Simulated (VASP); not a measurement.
# Ta3Sb (k07) (Pm-3n) in VASP: single point with PBEsol

Aim: the single point of Ta3Sb (k07) with PBEsol.

Program: VASP 6.6.1. These are calculated values, not measurements. Logs are shortened: lines on timing, memory, paths and dates and some standing lists are left out, and cuts for length are marked.

## Step 1: Starting point

It takes space group Pm-3n (No. 223, cubic). Conventional cell: a = 5.239 Å, b = 5.239 Å, c = 5.239 Å, α = 90.00°, β = 90.00°, γ = 90.00°. Ta (site symmetry -4m2) has 2 Ta at 2.62 Å and 4 Sb at 2.93 Å as nearest neighbours. Around Sb (site symmetry m-3) lie 12 Ta at 2.93 Å.

## Step 2: Single point, PBEsol

Input file INCAR:

```
PREC = Accurate
ENCUT = 520
EDIFF = 1E-6
ISMEAR = 0
SIGMA = 0.1
LREAL = F
LASPH = T
NELM = 100
ALGO = Fast
ISIF = 2
LWAVE = F
LCHARG = F
GGA = PS
NBANDS = 48
```

Input file KPOINTS:

```
regular mesh
0
Gamma
  10 10 10
```

Input file POSCAR:

```
Ta3Sb
1.0
    5.2388956535      0.0000000000      0.0000000000
    0.0000000000      5.2388956535      0.0000000000
    0.0000000000      0.0000000000      5.2388956535
Ta Sb
6 2
Direct
    0.2500000000      0.0000000000      0.5000000000
    0.5000000000      0.7500000000      0.0000000000
    0.7500000000      0.0000000000      0.5000000000
    0.5000000000      0.2500000000      0.0000000000
    0.0000000000      0.5000000000      0.7500000000
    0.0000000000      0.5000000000      0.2500000000
    0.0000000000      0.0000000000      0.0000000000
    0.5000000000      0.5000000000      0.5000000000
```

Potentials or basis: VASP PAW PBE potentials, release 64 (Ta_pv, Sb).

Started as:

```
cat potpaw_PBE.64/Ta_pv/POTCAR potpaw_PBE.64/Sb/POTCAR > POTCAR
mpirun -np 1 vasp_std > vasp.out
```

OUTCAR:

```text
PREC = Accurate
   ENCUT = 520
   EDIFF = 1E-6
   ISMEAR = 0
   LREAL = F
   LASPH = T
   NELM = 100
   ISIF = 2
   GGA = PS

 ion  position               nearest neighbor table
   1  0.250  0.000  0.500-   3 2.62   3 2.62   8 2.93   7 2.93   8 2.93   7 2.93   4 3.21   2 3.21
                             4 3.21   5 3.21   5 3.21   6 3.21   6 3.21   2 3.21
   2  0.500  0.750  0.000-   4 2.62   4 2.62   8 2.93   8 2.93   7 2.93   7 2.93   1 3.21   1 3.21
                             3 3.21   5 3.21   6 3.21   5 3.21   6 3.21   3 3.21
   3  0.750  0.000  0.500-   1 2.62   1 2.62   8 2.93   7 2.93   8 2.93   7 2.93   4 3.21   2 3.21
                             4 3.21   5 3.21   5 3.21   6 3.21   6 3.21   2 3.21
   4  0.500  0.250  0.000-   2 2.62   2 2.62   8 2.93   8 2.93   7 2.93   7 2.93   3 3.21   1 3.21
                             3 3.21   5 3.21   6 3.21   5 3.21   6 3.21   1 3.21
   5  0.000  0.500  0.750-   6 2.62   6 2.62   8 2.93   7 2.93   7 2.93   8 2.93   3 3.21   4 3.21
                             1 3.21   3 3.21   1 3.21   2 3.21   4 3.21   2 3.21
   6  0.000  0.500  0.250-   5 2.62   5 2.62   8 2.93   7 2.93   7 2.93   8 2.93   3 3.21   4 3.21
                             1 3.21   3 3.21   1 3.21   2 3.21   4 3.21   2 3.21
   7  0.000  0.000  0.000-   1 2.93   2 2.93   3 2.93   4 2.93   5 2.93   6 2.93   1 2.93   3 2.93
                             5 2.93   6 2.93   2 2.93   4 2.93
   8  0.500  0.500  0.500-   1 2.93   2 2.93   3 2.93   4 2.93   5 2.93   6 2.93   2 2.93   4 2.93
                             1 2.93   3 2.93   5 2.93   6 2.93

  LATTYP: Found a simple cubic cell.
 ALAT       =     5.2388956535

  Lattice vectors:

 A1 = (   5.2388956535,   0.0000000000,   0.0000000000)
 A2 = (   0.0000000000,   5.2388956535,   0.0000000000)
 A3 = (   0.0000000000,   0.0000000000,   5.2388956535)

Analysis of symmetry for initial positions (statically):
=====================================================================
 Subroutine PRICEL returns:
 Original cell was already a primitive cell.

 Routine SETGRP: Setting up the symmetry group for a
 simple cubic supercell.

 Subroutine GETGRP returns: Found 48 space group operations
 (whereof 24 operations were pure point group operations)
 out of a pool of 48 trial point group operations.

The static configuration has the point symmetry T_h .
 The point group associated with its full space group is O_h .

Analysis of symmetry for dynamics (positions and initial velocities):
=====================================================================
 Subroutine PRICEL returns:
 Original cell was already a primitive cell.

 Routine SETGRP: Setting up the symmetry group for a
 simple cubic supercell.

 Subroutine GETGRP returns: Found 48 space group operations
 (whereof 24 operations were pure point group operations)
 out of a pool of 48 trial point group operations.
[... 128 lines left out ...]
   EFERMI =   0.00;   METHOD = LEGACY
   ISMEAR =     0;   SIGMA  =   0.10  broadening in eV -4-tet -1-fermi 0-gaus
   EFERMI_NEDOS =   21; number of points for ismear=-14 and -15
   IALGO  =     68    algorithm
   IMIX   =      4    mixing-type and parameters
     AMIX     =   0.40;   BMIX     =  1.00
     AMIX_MAG =   1.60;   BMIX_MAG =  1.00
  volume/ion in A,a.u.               =      17.97       121.29
  Fermi-wavevector in a.u.,A,eV,Ry     =   1.323649  2.501335 23.838054  1.752048
  Thomas-Fermi vector in A             =   2.453242
   LORBIT       =      0    0 simple, 1 ext, 2 COOP (PROOUT), +10 PAW based schemes
   GGA     = PS    functional components
   LHFCALC =     F    Hartree Fock is set to
   AEXX    =    0.0000 exact exchange contribution
   IVDW    =     0    specifies the selected vdW correction
   LEPSILON=     F    determine dielectric tensor
   LRPA    =     F    only Hartree local field effects (RPA)
 non-spin polarized calculation
 RMM-DIIS sequential band-by-band and
 Gauss-broadening in eV      SIGMA  =   0.10
  energy-cutoff  :      520.00
  volume of cell :      143.79
 maximum number of plane-waves:      3912
 NGX is ok and might be reduce to    40
   NGX = 19   NGY = 19   NGZ = 19

 number of electron      76.0000002 magnetization

 Free energy of the ion-electron system (eV)
  ---------------------------------------------------
  ext. energy  EPLUGINS =         0.00000000
  ---------------------------------------------------
  free energy    TOTEN  =       -85.60823143 eV

  energy without entropy =      -85.59665065  energy(sigma->0) =      -85.60244104

 E-fermi :   7.8565     XC(G=0): -12.5874

 val. band max:        7.8369495893   @ k =   0.5000   0.4000   0.2000
 cond. band min:       7.8692601201   @ k =   0.4000   0.4000   0.2000
 fundamental gap:      0.0323105308
 Fermi energy:         7.8565030981

 k-point     1 :       0.0000    0.0000    0.0000
  band No.  band energies     occupation
      1     -27.0116      2.00000
      2     -27.0116      2.00000
      3     -26.8810      2.00000
      4     -26.4106      2.00000
      5     -26.4106      2.00000
      6     -26.4106      2.00000
[... 1213 lines left out ...]
     47      11.1649      0.00000
     48      11.4220      0.00000

 [... further k-points ...]

------------------------ aborting loop because EDIFF is reached ----------------------------------------

  FORCE on cell =-STRESS in cart. coord.  units (eV):
  Direction    XX          YY          ZZ          XY          YZ          ZX
  --------------------------------------------------------------------------------------
  -------------------------------------------------------------------------------------
  Total        0.3887049      0.3887049      0.3887049     -0.0000000      0.0000000     -0.0000000
  in kB        4.3312314      4.3312314      4.3312314     -0.0000000      0.0000000     -0.0000000
  external PRESSURE =       4.3312314 kB  Pullay stress =       0.0000000 kB

 VOLUME and BASIS-vectors are now :
 -----------------------------------------------------------------------------
  energy-cutoff  :      520.00
  volume of cell :      143.79
      direct lattice vectors                 reciprocal lattice vectors
     5.238895654  0.000000000  0.000000000     0.190879923  0.000000000  0.000000000
     0.000000000  5.238895654  0.000000000     0.000000000  0.190879923  0.000000000
     0.000000000  0.000000000  5.238895654     0.000000000  0.000000000  0.190879923

 POSITION                                       TOTAL-FORCE (eV/Angst)
 -----------------------------------------------------------------------------------
      1.30972      0.00000      2.61945         0.000000      0.000000     -0.000000
      2.61945      3.92917      0.00000        -0.000000      0.000000     -0.000000
      3.92917      0.00000      2.61945        -0.000000     -0.000000     -0.000000
      2.61945      1.30972      0.00000         0.000000     -0.000000     -0.000000
      0.00000      2.61945      3.92917        -0.000000     -0.000000      0.000000
      0.00000      2.61945      1.30972        -0.000000     -0.000000      0.000000
      0.00000      0.00000      0.00000        -0.000000     -0.000000      0.000000
      2.61945      2.61945      2.61945        -0.000000     -0.000000      0.000000
 -----------------------------------------------------------------------------------
    total drift:                               -0.000000     -0.000000      0.000000

  FREE ENERGIE OF THE ION-ELECTRON SYSTEM (eV)
  ---------------------------------------------------
  free  energy   TOTEN  =       -85.6082314338 eV

  energy  without entropy=      -85.5966506452  energy(sigma->0) =      -85.60244104
```

stdout:

```text
POSCAR found type information on POSCAR TaSb
 POSCAR found :  2 types and       8 ions
 scaLAPACK will be used
 -----------------------------------------------------------------------------
|                                                                             |
|                                                                             |
|     You enforced a specific xc type in the INCAR file but a different       |
|     I HOPE YOU KNOW WHAT YOU ARE DOING!                                     |
|                                                                             |
 -----------------------------------------------------------------------------

 LDA part: xc-table for (Slater+PW92), standard interpolation
 POSCAR, INCAR and KPOINTS ok, starting setup
 FFT: planning ... GRIDC
 FFT: planning ... GRID_SOFT
 FFT: planning ... GRID
 WAVECAR not read
 entering main loop
```

Wall time 4.8 min (1 thread of Intel Xeon Platinum 8488C (Sapphire Rapids), shared host); peak memory 0.43 GiB.

Results:

* Free energy: -85.6082 eV
* Pressure: 0.4 GPa
* Band gap on the k mesh: none (metal or under the smearing width)

Caveat: the PAW data sets were made with another functional, which shifts forces and pressure a little.
